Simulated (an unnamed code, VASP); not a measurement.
## Cross-check of TiC between VASP and the unnamed code

One calculation is typed for both programs; each brings its own data sets. How far apart do they land? Of the first pair: The structure shown is the end of the unnamed-code relaxation below.

Calculated with the unnamed code; plane waves, with VASP 6.6.1 beside it; PBEsol.

## (1) The starting structure

It takes space group R-3m (No. 166, trigonal). The conventional cell has a = 3.157 Å, b = 3.157 Å, c = 7.255 Å, α = 90.00°, β = 90.00°, γ = 120.00°. Nearest to C lie 6 Ti at 2.19 Å. Nearest to Ti lie 6 C at 2.19 Å. Farther neighbours are not listed.

## (2) the unnamed code: relaxation, PBEsol

The unnamed code runs on its PAW soft_1 files.

This run makes the geometry at which the two programs are then compared.

Input file input.yaml:

```yaml
crystal:
  lattice:
    - [-0.0837273685, 2.1485736812, 2.1485736812]
    - [2.1485736812, -0.0837273685, 2.1485736812]
    - [2.1485736812, 2.1485736812, -0.0837273685]
  atoms:
    - { symbol: C, position: [0.5, 0.5, 0.5] }
    - { symbol: Ti, position: [0.0, 0.0, 0.0] }
  conventional_axes: [[-1, 1, 0], [0, -1, 1], [1, 1, 1]]
kpoints:
  mp_grid: { grid: [16, 16, 16] }
hamiltonian:
  xc: pbesol
  pseudopotentials: { kind: paw, paw: { folder: soft_1 }, xc_functional: pbe }
scf:
  occupations: { method: methfessel_paxton, width: 0.2 }
output:
  forces: true
  stress: true
  eigenvalues: true
relax:
  adjacent_minimum: "off"
  f_tol: 0.001
  max_steps: 60
  cell: { stress_tol: 0.01, fix: [a, b, gamma] }
```

Launch:

```console
dft run input.yaml --threads 4 --pin off --max-ram 10240MiB --backend cpu --events-out ev --progress --plain --runs-dir out
```

Numbers of over 12 decimals in the logs are rounded to 6 here.

The program printed:

```text
Engine: dft, x86_64-unknown-linux-gnu
Pseudopotentials: kind: paw
Pseudopotential: C, paw, valence charge 4, recommended cutoff 420 eV (normal), soft_1/C.paw
Pseudopotential: Ti, paw, valence charge 12, recommended cutoff 420 eV (normal), soft_1/Ti.paw
Functional definition: PBEsol
  exchange = pbesol_x
  correlation = pbesol_c
Crystal: 2 atoms, lattice volume = 20.996 Å³
Basis set: ecut = 420 eV, 393 PW (Γ), exchange–correlation on 48×48×48 points (8 copies of the dense FFT grid, shifted against one another)
Bands: 12, of which v1, the nominal top of the filled ones, is band 8 counted from 1 (7 counted from 0)
Symmetry: 12 space group operations
Space group: R-3m (ITA 166), of the structure as read, at distance tolerance 2.8e-5 Å
k-points: 417 of 4096
Non-local potential: C, projectors of the file, l = 0: 2, l = 1: 2, l = 2: 1
Non-local potential: Ti, projectors of the file, l = 0: 3, l = 1: 2, l = 2: 3, l = 3: 1
PAW form: soft (Blöchl's): semilocal exchange-correlation on the pseudo side does not see the compensation charge
PAW frozen core: C, regenerated for the run's functional, and the local potential with it (the file was generated under x = pbe(κ = 0.804, μ = 0.219515), c = pbe(β = 0.066725))
PAW frozen core: Ti, regenerated for the run's functional, and the local potential with it (the file was generated under x = pbe(κ = 0.804, μ = 0.219515), c = pbe(β = 0.066725))
PAW one-centre angular grid: C, 110 points (default); XC on 64 Gauss nodes
PAW one-centre angular grid: Ti, 590 points (default); XC on 64 Gauss nodes
Initial density: superposition of atomic densities (chi_scale 0.1, normalization cell, long waves kept (reshape's long-wave potential 0.00 eV rms))
Initial wavefunctions: pseudopotential atomic-orbital guess
Functional: x = pbesol(κ = 0.804, μ = 0.123457), c = pbesol(β = 0.046)
SCF iter   1: F=—  HF=-2723.255585 eV  |F-HF|=—  |Δ(HF+E_count)|=         —  Δρ=1.32e-1  dr2=4.84e0  ethr=3.10e-3  ⟨swp⟩=4.1  Hψ=23249  notcnv=0
preconditioner: auto → none  [metal: Δε(μ)=0.012 eV  Ē_g=8.777 eV  σ=0.200 eV  W_gap=0.05  n_scr=8 (ndim 8)  ℏωp=22.9 eV  f_vac=0.000  D(μ)=0.16/eV (n_scr^D=0)  sad-step TF]
SCF iter   2: F=—  HF=-2722.791545 eV  |F-HF|=—  |Δ(HF+E_count)|=   4.64e-1  S|Δr|=    0.00e0  Δρ=9.25e-2  dr2=2.44e0  ethr=3.10e-3  ⟨swp⟩=2.0  Hψ=9976  notcnv=0
SCF iter   3: F=—  HF=-2722.325552 eV  |F-HF|=—  |Δ(HF+E_count)|=   4.66e-1  S|Δr|=    0.00e0  Δρ=7.96e-3  dr2=7.88e-3  ethr=3.10e-3  ⟨swp⟩=3.0  Hψ=10698  notcnv=0
SCF iter   4: F=—  HF=-2722.323571 eV  |F-HF|=—  |Δ(HF+E_count)|=   1.98e-3  S|Δr|=    0.00e0  Δρ=1.77e-3  dr2=4.23e-4  ethr=4.93e-5  ⟨swp⟩=2.0  Hψ=11696  notcnv=0
SCF iter   5: F=—  HF=-2722.323517 eV  |F-HF|=—  |Δ(HF+E_count)|=   5.40e-5  S|Δr|=    0.00e0  Δρ=4.41e-4  dr2=3.30e-5  ethr=2.64e-6  ⟨swp⟩=2.9  Hψ=8292  notcnv=0
SCF iter   6: F=—  HF=-2722.323516 eV  |F-HF|=—  |Δ(HF+E_count)|=   5.09e-7  S|Δr|=    0.00e0  Δρ=7.20e-5  dr2=1.19e-6  ethr=2.07e-7  ⟨swp⟩=2.4  Hψ=8109  notcnv=0
SCF iter   7: F=-2722.323516 eV  HF=-2722.323516 eV  |F-HF|=1.39e-9  |Δ(HF+E_count)|=   2.61e-7  S|Δr|=    0.00e0  Δρ=3.13e-6  dr2=1.88e-9  ethr=6.25e-10  ⟨swp⟩=5.5  Hψ=22299  notcnv=0
SCF 1 converged in 7 iterations: F = -2722.323516 eV  dr2 = 1.88e-9
  greatest PAW one-centre occupation: 0.998 electrons in one spin orbital (limit 2), on the Ti atom at site 1 (counted from 0), in its partial waves of l = 0
relax step   1: F+E_penalty+E_count = -2722.32351586 eV  Δ(F+E_penalty+E_count) = +0.000e0 eV  max|allowed force component| = 2.892e-30 eV/Å  Δτ_max = 0.0000 Å  P = -14.153 GPa  Ω = 20.996 Å³  fix = [a, b, gamma]  reactions: a -19.987, b -19.987 GPa  (7 SCF iters, dr2 threshold 1.00e-7 eV, accepted)
[...]
relax step   2: F+E_penalty+E_count = -2722.32459326 eV  Δ(F+E_penalty+E_count) = -1.077e-3 eV  max|allowed force component| = 2.104e-30 eV/Å  Δτ_max = 0.0000 Å  P = -12.517 GPa  Ω = 20.836 Å³  energy of the carried Pulay correction = +1.994e-4 eV  fix = [a, b, gamma]  reactions: a -19.145, b -19.145 GPa  (4 SCF iters, dr2 threshold 2.00e-7 eV, accepted)
[...]
relax step   3: F+E_penalty+E_count = -2722.32463096 eV  Δ(F+E_penalty+E_count) = -3.770e-5 eV  max|allowed force component| = 3.418e-30 eV/Å  Δτ_max = 0.0000 Å  P = -12.897 GPa  Ω = 20.873 Å³  energy of the carried Pulay correction = +1.537e-4 eV  fix = [a, b, gamma]  reactions: a -19.343, b -19.343 GPa  (3 SCF iters, dr2 threshold 2.00e-7 eV, accepted)
[...]
relax step   4: F+E_penalty+E_count = -2722.32447742 eV  Δ(F+E_penalty+E_count) = +1.535e-4 eV  max|allowed force component| = 1.210e-29 eV/Å  Δτ_max = 0.0000 Å  P = -12.905 GPa  Ω = 20.873 Å³  fix = [a, b, gamma]  reactions: a -19.347, b -19.347 GPa  stress off target by 1.95e-2 GPa on what of the cell is left free  SCF on the basis re-selected at this cell (its energy is not comparable with the rows above)  (5 SCF iters)
[...]
relax step   5: F+E_penalty+E_count = -2722.32447868 eV  Δ(F+E_penalty+E_count) = -1.262e-6 eV  max|allowed force component| = 1.315e-29 eV/Å  Δτ_max = 0.0000 Å  P = -12.895 GPa  Ω = 20.872 Å³  energy of the carried Pulay correction = +1.204e-6 eV  fix = [a, b, gamma]  reactions: a -19.342, b -19.342 GPa  (3 SCF iters, dr2 threshold 9.54e-10 eV, accepted)
[...]
relax step   6: F+E_penalty+E_count = -2722.32447767 eV  Δ(F+E_penalty+E_count) = +1.004e-6 eV  max|allowed force component| = 8.940e-30 eV/Å  Δτ_max = 0.0000 Å  P = -12.895 GPa  Ω = 20.872 Å³  fix = [a, b, gamma]  reactions: a -19.342, b -19.342 GPa  stress off target by 1.54e-4 GPa on what of the cell is left free  SCF on the basis re-selected at this cell (its energy is not comparable with the rows above)  (3 SCF iters)
basis re-selected at this cell: Δ(F+E_penalty+E_count) = +1.004e-6 eV, ΔP = -0.000 GPa vs the last step (what re-selecting the basis moved, of the pressure what is left beyond the Pulay correction that the steps carried, after the strain that the cell walked since its last selection, with what the two solves' SCF thresholds leave and, on support functions, any second-order correction that the steps lacked; it is no m [...]
SCF converged after 3 iterations
Stability not checked: this state was not tested for a lower state beside it, because cold or Methfessel-Paxton smearing, or corrected tetrahedra, fill the levels in a way that the test cannot read (fill_not_monotonic; see scf.lower_state_search)
Free energy (F): -2722.324478 eV
Harris-Foulkes:  -2722.324478 eV  (|F-HF|=4.55e-13)
Internal energy: -2722.325409 eV  (E = F + TS)
E sigma→0 (E₀):  -2722.324710 eV
Entropy (-TS):   0.000931 eV (0.465 meV/atom)
Fermi energy:    14.109058 eV
--- Per-component energies (eV) ---
  E_band       = -119.616028
  E_kinetic    = 363.937309
  E_local      = -845.496726  (includes V_loc(G=0)·N_el)
  E_nonlocal   = 84.019797
  E_hartree    = 330.283943
  E_xc         = -162.727809
  E_vxc        = -203.857907  (∫ρ·V_xc dr)
  E_paw        = -1111.688548  (= ΣΔE_a)
  E_vpaw       = -178.786326  (= ΣTr[D̂ρ^β])
  E_aug_tail   = -0.000059  (compensation charges beyond the density's cutoff)
  E_ewald      = -1380.813802
  E_core_change = 0.160485  (= ΣΔE_core)
  E_smearing   = 0.000931  (= −TS)
  E_closure    = 0.000000  (closes the sum)
  Σ components = -2722.324478   (vs F -2722.324478, Δ=0.00e0)
--- Forces (eV/Å), atoms counted from 1 ---
  atom   1  C     -0.00000000    -0.00000000     0.00000000
  atom   2  Ti     0.00000000     0.00000000     0.00000000
  max |Σ_I F_I| component: 7.36e-30 eV/Å
--- Stress (GPa, compression-positive) ---
      -12.894777       6.447312       6.447312
        6.447312     -12.894777       6.447312
        6.447312       6.447312     -12.894777
  P = ⅓ Tr σ = -12.8948 GPa (-128.948 kbar)
--- Band table (eV; the first three rows and the last of 417) ---
  k-point 0: bands = [... 4 lower, 1.8093, 14.5032, 14.5032, 15.1110, 15.5779, 15.5779, 15.7856, 15.7856]
  k-point 1: bands = [... 4 lower, 1.8933, 14.1243, 14.3007, 14.8413, 15.0412, 15.2747, 15.8627, 16.6478]
  k-point 2: bands = [... 4 lower, 2.1405, 13.2947, 13.6240, 14.0993, 15.0431, 15.3619, 16.2046, 17.6809]
  k-point 416: bands = [... 4 lower, 5.5417, 8.3408, 10.8980, 10.8980, 17.0616, 17.0616, 18.2683, 21.5475]
--- Relaxed structure (4 steps of the walk, 4 accepted, 2 SCFs on fresh bases) ---
  F+E_penalty+E_count = -2722.32447767 eV   max|allowed force component| = 8.940e-30 eV/Å   (the final SCF, on the basis selected at the relaxed cell)
  cell:  # Å, volume = 20.8719 Å³
    - [-0.092042, 2.140259, 2.140259]
    - [2.140259, -0.092042, 2.140259]
    - [2.140259, 2.140259, -0.092042]
  atoms:
    - { symbol: C, position: [0.500000, 0.500000, 0.500000] }
    - { symbol: Ti, position: [0, 0, 0] }
```

Wall time 3.7 s (4 threads of AMD EPYC 9R45 (Zen 5), shared host); peak memory 0.51 GiB.

## (3) VASP: single point, PBEsol

The same cell, functional, mesh and smearing now go to VASP, with its own data sets.

Lines of VASP's logs that name or quote its potential files are left out.

Input file INCAR:

```
SYSTEM = TiC
PREC = Accurate
ENCUT = 600
EDIFF = 1E-06
NELM = 120
ISMEAR = 1
SIGMA = 0.2
LREAL = .FALSE.
ALGO = Normal
GGA = PS
NBANDS = 14
LASPH = .TRUE.
LORBIT = 11
LWAVE = .FALSE.
LCHARG = .FALSE.
ISIF = 2
GGA_COMPAT = .FALSE.
KPAR = 2
```

Input file POSCAR:

```
TiC
1.0
   -0.0920420240      2.1402590257      2.1402590257
    2.1402590257     -0.0920420240      2.1402590257
    2.1402590257      2.1402590257     -0.0920420240
C Ti
1 1
Direct
    0.5000000000      0.5000000000      0.5000000000
    0.0000000000      0.0000000000      0.0000000000
```

Input file KPOINTS:

```
Automatic mesh
0
Gamma
16 16 16
0 0 0
```

The projector-augmented-wave data sets are C and Ti_sv (PBE family, release 64).

Launch:

```console
mpirun -np 2 vasp_std
```

The program printed:

```text
[banner, memory and clock lines left out]
running    2 mpi-ranks, on    1 nodes
 distrk:  each k-point on    1 cores,    2 groups
 distr:  one band on    1 cores,    1 groups

 POSCAR found type information on POSCAR C Ti
 POSCAR found :  2 types and       2 ions
|                                                                             |
|               ----> ADVICE to this user running VASP <----                  |
|                                                                             |
|     You enforced a specific xc type in the INCAR file but a different       |
|     [... a line on the potential file left out ...]
|     I HOPE YOU KNOW WHAT YOU ARE DOING!                                     |
|                                                                             |

 LDA part: xc-table for (Slater+PW92), standard interpolation
 POSCAR, INCAR and KPOINTS ok, starting setup
 FFT: planning ... GRIDC
 FFT: planning ... GRID_SOFT
 FFT: planning ... GRID
 WAVECAR not read
 entering main loop
       N       E                     dE             d eps       ncg     rms          rms(c)
DAV:   1     0.127248265640E+03    0.12725E+03   -0.89436E+03 11690   0.150E+03
DAV:   2    -0.161053040916E+02   -0.14335E+03   -0.13515E+03 12336   0.370E+02
DAV:   3    -0.248205884941E+02   -0.87153E+01   -0.84772E+01 15692   0.875E+01
DAV:   4    -0.251786771259E+02   -0.35809E+00   -0.35752E+00 14416   0.160E+01
DAV:   5    -0.251874049733E+02   -0.87278E-02   -0.87267E-02 15714   0.227E+00    0.178E+01
DAV:   6    -0.204435603157E+02    0.47438E+01   -0.13219E+01 16806   0.598E+01    0.712E+00
DAV:   7    -0.197670244515E+02    0.67654E+00   -0.23629E+00 14396   0.229E+01    0.488E+00
DAV:   8    -0.197395494844E+02    0.27475E-01   -0.11326E-01 12774   0.353E+00    0.367E+00
DAV:   9    -0.197084327255E+02    0.31117E-01   -0.15349E-01 13888   0.543E+00    0.721E-01
DAV:  10    -0.197089716266E+02   -0.53890E-03   -0.14422E-02 15102   0.129E+00    0.748E-01
DAV:  11    -0.197055600237E+02    0.34116E-02   -0.49764E-03 13110   0.107E+00    0.358E-01
DAV:  12    -0.197050223286E+02    0.53770E-03   -0.11653E-03 14552   0.517E-01    0.622E-02
DAV:  13    -0.197050017284E+02    0.20600E-04   -0.94111E-05 13842   0.124E-01    0.164E-02
DAV:  14    -0.197050007638E+02    0.96457E-06   -0.40087E-06 13840   0.216E-02
   1 F= -.19705001E+02 E0= -.19705309E+02  d E =0.925161E-03
```

Parts of OUTCAR (step 3):

```text
ion  position               nearest neighbor table
   1  0.500  0.500  0.500-   2 2.19   2 2.19   2 2.19   2 2.19   2 2.19   2 2.19
   2  0.000  0.000  0.000-   1 2.19   1 2.19   1 2.19   1 2.19   1 2.19   1 2.19

  LATTYP: Found a trigonal (rhomboedric) cell.
 ALAT       =     3.0281824794
 COS(alpha) =     0.4565727124

 Subroutine GETGRP returns: Found 12 space group operations
 (whereof 12 operations were pure point group operations)

The static configuration has the point symmetry D_3d.

 Found    417 irreducible k-points:

   k-points           NKPTS =    417   k-points in BZ     NKDIM =    417   number of bands    NBANDS=     14

   dimension x,y,z NGX =    24 NGY =   24 NGZ =   24
   dimension x,y,z NGXF=    48 NGYF=   48 NGZF=   48

   ENCUT  =  600.0 eV  44.10 Ry    6.64 a.u.   6.05  6.05  6.05*2*pi/ulx,y,z

   NELECT =      16.0000    total number of electrons

 k-points in reciprocal lattice and weights: Automatic mesh
   0.00000000  0.00000000  0.00000000       0.000
   0.06250000  0.00000000  0.00000000       0.001
   0.12500000  0.00000000  0.00000000       0.001
   0.18750000  0.00000000  0.00000000       0.001
   0.25000000  0.00000000  0.00000000       0.001
   0.31250000  0.00000000 -0.00000000       0.001
   0.37500000  0.00000000  0.00000000       0.001
   0.43750000  0.00000000  0.00000000       0.001
   0.50000000  0.00000000  0.00000000       0.001
[...]
-0.43750000  0.50000000  0.43750000       0.001
   0.50000000  0.50000000  0.50000000       0.000

 average (electrostatic) potential at core
       1 -44.9766       2 -71.3846

 E-fermi :   9.0354

 k-point     1 :       0.0000    0.0000    0.0000
  band No.  band energies     occupation
      1     -47.4117      2.00000
      2     -23.5632      2.00000
      3     -23.5632      2.00000
      4     -23.5225      2.00000
      5      -3.2582      2.00000
      6       9.4270     -0.01827
      7       9.4270     -0.01827
      8      10.0327     -0.00000
      9      10.5030     -0.00000
     10      10.5030     -0.00000
    ...

 k-point     2 :       0.0625    0.0000    0.0000
  band No.  band energies     occupation
    ...
      2     -23.5788      2.00000
      3     -23.5641      2.00000
      4     -23.5265      2.00000
      5      -3.1742      2.00000
      6       9.0498      0.87847
      7       9.2250     -0.03772
      8       9.7644     -0.00000
      9       9.9633     -0.00000
     10      10.1952     -0.00000
     11      10.7861     -0.00000
    ...

 k-point     3 :       0.1250    0.0000    0.0000
  band No.  band energies     occupation
    ...
      4     -23.5342      2.00000
      5      -2.9273      2.00000
      6       8.2222      2.00000
      7       8.5498      2.00317
      8       9.0242      1.09518
      9       9.9651     -0.00000
     10      10.2822     -0.00000
     11      11.1262     -0.00000
     12      12.5994     -0.00000
     13      12.7488     -0.00000
    ...

  Total       -1.6619506     -1.6619506     -1.6619506      0.8364990      0.8364990      0.8364990
  in kB     -127.5754554   -127.5754554   -127.5754554     64.2117385     64.2117385     64.2117385
  external PRESSURE =    -127.5754554 kB  Pullay stress =       0.0000000 kB

  energy-cutoff  :      600.00
  volume of cell :       20.87
      direct lattice vectors                 reciprocal lattice vectors
    -0.092042024  2.140259026  2.140259026    -0.219062061  0.228906191  0.228906191
     2.140259026 -0.092042024  2.140259026     0.228906191 -0.219062061  0.228906191
     2.140259026  2.140259026 -0.092042024     0.228906191  0.228906191 -0.219062061

 POSITION                                       TOTAL-FORCE (eV/Angst)
 -----------------------------------------------------------------------------------
      2.09424      2.09424      2.09424         0.000000     -0.000000     -0.000000
      0.00000      0.00000      0.00000        -0.000000      0.000000      0.000000
 -----------------------------------------------------------------------------------
    total drift:                                0.000000     -0.000000     -0.000000

  FREE ENERGIE OF THE ION-ELECTRON SYSTEM (eV)
  ---------------------------------------------------
  free  energy   TOTEN  =       -19.7050007638 eV

  energy  without entropy=      -19.7059259248  energy(sigma->0) =      -19.70530915

 total charge
# of ion       s       p       d       tot
------------------------------------------
    1        0.885   1.472   0.000   2.357
    2        2.195   6.234   1.934  10.363
--------------------------------------------------
tot          3.080   7.706   1.934  12.720

[... 3 further parts left out ...]
```

The run ends at a pressure of -12.76 GPa.

## (4) Differences

Known differences besides the potentials themselves: the cutoff is 420 eV in the unnamed code and 600 eV in VASP; the unnamed code makes its cores anew for this functional, VASP keeps those of its PBE data sets; the unnamed code's pressure holds a Pulay correction, VASP's none. Total energies have different zeros and are not compared.

Compared:

| quantity | unnamed code | VASP | difference |
| --- | --- | --- | --- |
| pressure (GPa) | -12.89 | -12.76 | -0.14 |

[end of part 1 of 2]

[Lines on the potential files, build, host, timing and source positions are cut from VASP's logs without a mark.]

[Logs are printed without paths, hosts, clocks, repeated set-up lines and the standing remarks that a program may print on its own settings, such as how far it seeks lower states.]

[Hosts, paths, dates, database ids (printed as entryN), source tags and the programs' standing remarks are cut or masked in the printed files.]

[VASP runs that did not converge can be left out without a line of their own.]
